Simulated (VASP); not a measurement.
# CaMg (Pm-3m) in VASP: single point with r2SCAN

Aim: the single point of CaMg with r2SCAN.

Everything below comes from runs of VASP 6.6.1. Logs are shortened: lines on timing, memory, paths and dates and some standing lists are left out, and cuts for length are marked.

## Step 1: The cell of the first run

The structure is cubic, space group Pm-3m (No. 221). Conventional cell: a = 3.970 Å, b = 3.970 Å, c = 3.970 Å, α = 90.00°, β = 90.00°, γ = 90.00°. Ca (site symmetry m-3m) has 8 Mg at 3.44 Å and 6 Ca at 3.97 Å within 4.5 Å. Mg (site symmetry m-3m) has 8 Ca at 3.44 Å and 6 Mg at 3.97 Å within 4.5 Å.

## Step 2: Single point, r2SCAN

Contents of POSCAR:

```
CaMg
1.0
    3.9700359317      0.0000000000      0.0000000000
    0.0000000000      3.9700359317      0.0000000000
    0.0000000000      0.0000000000      3.9700359317
Ca Mg
1 1
Direct
    0.0000000000      0.0000000000      0.0000000000
    0.5000000000      0.5000000000      0.5000000000
```

Contents of INCAR.step1:

```
PREC = Accurate ; ENCUT = 660
ISMEAR = 0 ; SIGMA = 0.1
LREAL = F ; LASPH = T
NELM = 120 ; NBANDS = 13
GGA = PE ; ALGO = Normal
EDIFF = 1E-5 ; LWAVE = T
LCHARG = F ; GGA_COMPAT = F
```

Contents of INCAR.step2:

```
PREC = Accurate ; ENCUT = 660
EDIFF = 1E-6 ; ISMEAR = 0
SIGMA = 0.1 ; LREAL = F
LASPH = T ; NELM = 120
ALGO = Normal ; ISIF = 2
LWAVE = F ; LCHARG = F
METAGGA = R2SCAN ; LMIXTAU = T
NBANDS = 13 ; ISTART = 1
GGA_COMPAT = F
```

Contents of KPOINTS:

```
regular mesh
0
Gamma
  14 14 14
```

Potentials or basis: VASP PAW PBE potentials, release 64 (Ca_sv, Mg).

Command:

```bash
> cat potpaw_PBE.64/Ca_sv/POTCAR potpaw_PBE.64/Mg/POTCAR > POTCAR
> cp INCAR.step1 INCAR
> mpirun -np 1 vasp_std > vasp.out
> cp INCAR.step2 INCAR
> mpirun -np 1 vasp_std > vasp.out
```

OUTCAR:

```text
PREC = Accurate
   ENCUT = 660
   EDIFF = 1E-6
   ISMEAR = 0
   LREAL = F
   LASPH = T
   NELM = 120
   ISIF = 2
   METAGGA = R2SCAN
   ISTART = 1

 ion  position               nearest neighbor table
   1  0.000  0.000  0.000-
   2  0.500  0.500  0.500-

  LATTYP: Found a simple cubic cell.
 ALAT       =     3.9700359317

  Lattice vectors:

 A1 = (   3.9700359317,   0.0000000000,   0.0000000000)
 A2 = (   0.0000000000,   3.9700359317,   0.0000000000)
 A3 = (   0.0000000000,   0.0000000000,   3.9700359317)

Analysis of symmetry for initial positions (statically):
=====================================================================
 Subroutine PRICEL returns:
 Original cell was already a primitive cell.

 Routine SETGRP: Setting up the symmetry group for a
 simple cubic supercell.

 Subroutine GETGRP returns: Found 48 space group operations
 (whereof 48 operations were pure point group operations)
 out of a pool of 48 trial point group operations.

The static configuration has the point symmetry O_h .

Analysis of symmetry for dynamics (positions and initial velocities):
=====================================================================
 Subroutine PRICEL returns:
 Original cell was already a primitive cell.

 Routine SETGRP: Setting up the symmetry group for a
 simple cubic supercell.

 Subroutine GETGRP returns: Found 48 space group operations
 (whereof 48 operations were pure point group operations)
 out of a pool of 48 trial point group operations.

The dynamic configuration has the point symmetry O_h .

 Subroutine INISYM returns: Found 48 space group operations
 (whereof 48 operations are pure point group operations),
 and found     1 'primitive' translations

----------------------------------------------------------------------------------------

                                     Primitive cell

  volume of cell :      62.5725

  direct lattice vectors                    reciprocal lattice vectors
     3.970035932  0.000000000  0.000000000     0.251886889  0.000000000  0.000000000
     0.000000000  3.970035932  0.000000000     0.000000000  0.251886889  0.000000000
     0.000000000  0.000000000  3.970035932     0.000000000  0.000000000  0.251886889

  length of vectors
     3.970035932  3.970035932  3.970035932     0.251886889  0.251886889  0.251886889

  position of ions in fractional coordinates (direct lattice)
     0.000000000  0.000000000  0.000000000
[... 82 lines left out ...]
   IBRION =     -1    ionic relax: 0-MD 1-quasi-New 2-CG
   NFREE  =      0    steps in history (QN), initial steepest desc. (CG)
   ISIF   =      2    stress and relaxation
   ISYM   =      2    0-nonsym 1-usesym 2-fastsym
   POTIM  = 0.5000    time-step for ionic-motion
   TEBEG  =    0.0;   TEEND  =   0.0 temperature during run
   PSTRESS=    0.0 pullay stress
   NELECT =      12.0000    total number of electrons
   NUPDOWN=      -1.0000    fix difference up-down
   EMIN   =  10.00;   EMAX   =-10.00  energy-range for DOS
   EFERMI =   0.00;   METHOD = LEGACY
   ISMEAR =     0;   SIGMA  =   0.10  broadening in eV -4-tet -1-fermi 0-gaus
   EFERMI_NEDOS =   21; number of points for ismear=-14 and -15
   IALGO  =     38    algorithm
   IMIX   =      4    mixing-type and parameters
     AMIX     =   0.40;   BMIX     =  1.00
     AMIX_MAG =   1.60;   BMIX_MAG =  1.00
  volume/ion in A,a.u.               =      31.29       211.13
  Fermi-wavevector in a.u.,A,eV,Ry     =   0.944077  1.784047 12.126623  0.891282
  Thomas-Fermi vector in A             =   2.071847
   LORBIT       =      0    0 simple, 1 ext, 2 COOP (PROOUT), +10 PAW based schemes
   METAGGA = R2SCAN    functional components
   LHFCALC =     F    Hartree Fock is set to
   AEXX    =    0.0000 exact exchange contribution
   IVDW    =     0    specifies the selected vdW correction
   LEPSILON=     F    determine dielectric tensor
   LRPA    =     F    only Hartree local field effects (RPA)
 non-spin polarized calculation
 Gauss-broadening in eV      SIGMA  =   0.10
  energy-cutoff  :      660.00
  volume of cell :       62.57
 maximum number of plane-waves:      2469
 NGX is ok and might be reduce to    36
   NGX = 17   NGY = 17   NGZ = 17

 number of electron      12.0000002 magnetization

 Free energy of the ion-electron system (eV)
  ---------------------------------------------------
  ext. energy  EPLUGINS =         0.00000000
  ---------------------------------------------------
  free energy    TOTEN  =       -11.34272852 eV

  energy without entropy =      -11.33620485  energy(sigma->0) =      -11.33946668

 E-fermi :   2.1812     XC(G=0):  -8.6602

 val. band max:        2.1703391506   @ k =   0.3571   0.3571   0.3571
 cond. band min:       2.2108069054   @ k =   0.4286   0.3571   0.3571
 fundamental gap:      0.0404677548
 Fermi energy:         2.1811986368

 k-point     1 :       0.0000    0.0000    0.0000
  band No.  band energies     occupation
      1     -41.0954      2.00000
      2     -21.1899      2.00000
      3     -21.1899      2.00000
      4     -21.1899      2.00000
      5      -3.2738      2.00000
      6       3.3849      0.00000
      7       3.3849      0.00000
      8       6.4255      0.00000
      9       6.4255      0.00000
     10       6.4255      0.00000
     11       6.4439      0.00000
     12       6.4439      0.00000
     13       6.4439      0.00000
[... 354 lines left out ...]
  band No.  band energies     occupation
      1     -41.0905      2.00000
      2     -21.2455      2.00000
      3     -21.2120      2.00000
      4     -21.1823      2.00000
      5      -1.4894      2.00000
      6       1.2281      2.00000
      7       3.1577      0.00000
      8       4.4874      0.00000
      9       5.0982      0.00000
     10       5.9547      0.00000
     11       6.9672      0.00000
     12       7.6185      0.00000
     13       9.1272      0.00000

 [... further k-points ...]
[... 5 lines left out ...]
  --------------------------------------------------------------------------------------
  -------------------------------------------------------------------------------------
  Total        0.0218558      0.0218558      0.0218558     -0.0000000      0.0000000      0.0000000
  in kB        0.5596198      0.5596198      0.5596198     -0.0000000      0.0000000      0.0000000
  external PRESSURE =       0.5596198 kB  Pullay stress =       0.0000000 kB

 VOLUME and BASIS-vectors are now :
 -----------------------------------------------------------------------------
  energy-cutoff  :      660.00
  volume of cell :       62.57
      direct lattice vectors                 reciprocal lattice vectors
     3.970035932  0.000000000  0.000000000     0.251886889  0.000000000  0.000000000
     0.000000000  3.970035932  0.000000000     0.000000000  0.251886889  0.000000000
     0.000000000  0.000000000  3.970035932     0.000000000  0.000000000  0.251886889

 POSITION                                       TOTAL-FORCE (eV/Angst)
 -----------------------------------------------------------------------------------
      0.00000      0.00000      0.00000         0.000000      0.000000      0.000000
      1.98502      1.98502      1.98502         0.000000      0.000000      0.000000
 -----------------------------------------------------------------------------------
    total drift:                                0.000000     -0.000000     -0.000000

  FREE ENERGIE OF THE ION-ELECTRON SYSTEM (eV)
  ---------------------------------------------------
  free  energy   TOTEN  =       -11.3427285163 eV

  energy  without entropy=      -11.3362048457  energy(sigma->0) =      -11.33946668
```

OUTCAR.step1:

```text
PREC = Accurate
   ENCUT = 660
   ISMEAR = 0
   LREAL = F
   LASPH = T
[... 605 lines left out ...]
 -----------------------------------------------------------------------------------
      0.00000      0.00000      0.00000         0.000000      0.000000      0.000000
      1.98502      1.98502      1.98502         0.000000      0.000000      0.000000
 -----------------------------------------------------------------------------------
    total drift:                                0.000000     -0.000000     -0.000000

  FREE ENERGIE OF THE ION-ELECTRON SYSTEM (eV)
  ---------------------------------------------------
  free  energy   TOTEN  =        -3.6080711234 eV

  energy  without entropy=       -3.6009612951  energy(sigma->0) =       -3.60451621
```

It took 5.2 min on 1 thread of Intel Xeon (Emerald Rapids), shared host; peak memory 0.34 GiB.

What came out:

```
Free energy            : -11.3427 eV
Pressure               : 0.1 GPa
Band gap on the k mesh : zero (bands 6 and 7 overlap by 1.64 eV)
```

Levels at points of the mesh, in eV from the Fermi level:
| k point | band 4 | band 5 | band 6 | band 7 | band 8 | band 9 |
| --- | --- | --- | --- | --- | --- | --- |
| (0.00, 0.00, 0.00) | -23.37 | -5.45 | 1.20 | 1.20 | 4.24 | 4.24 |
| (0.50, 0.00, 0.00) | -23.36 | -3.14 | -2.57 | 2.07 | 2.58 | 2.58 |
| (0.50, 0.50, 0.00) | -23.36 | -1.90 | -0.44 | -0.44 | 0.48 | 3.20 |
| (0.50, 0.50, 0.50) | -23.43 | -0.30 | -0.30 | -0.30 | 1.69 | 2.83 |

Caveat: the PAW data sets were made with another functional, which shifts forces and pressure a little.

The gap in the log of VASP goes by the Fermi energy; the results here count the filled bands.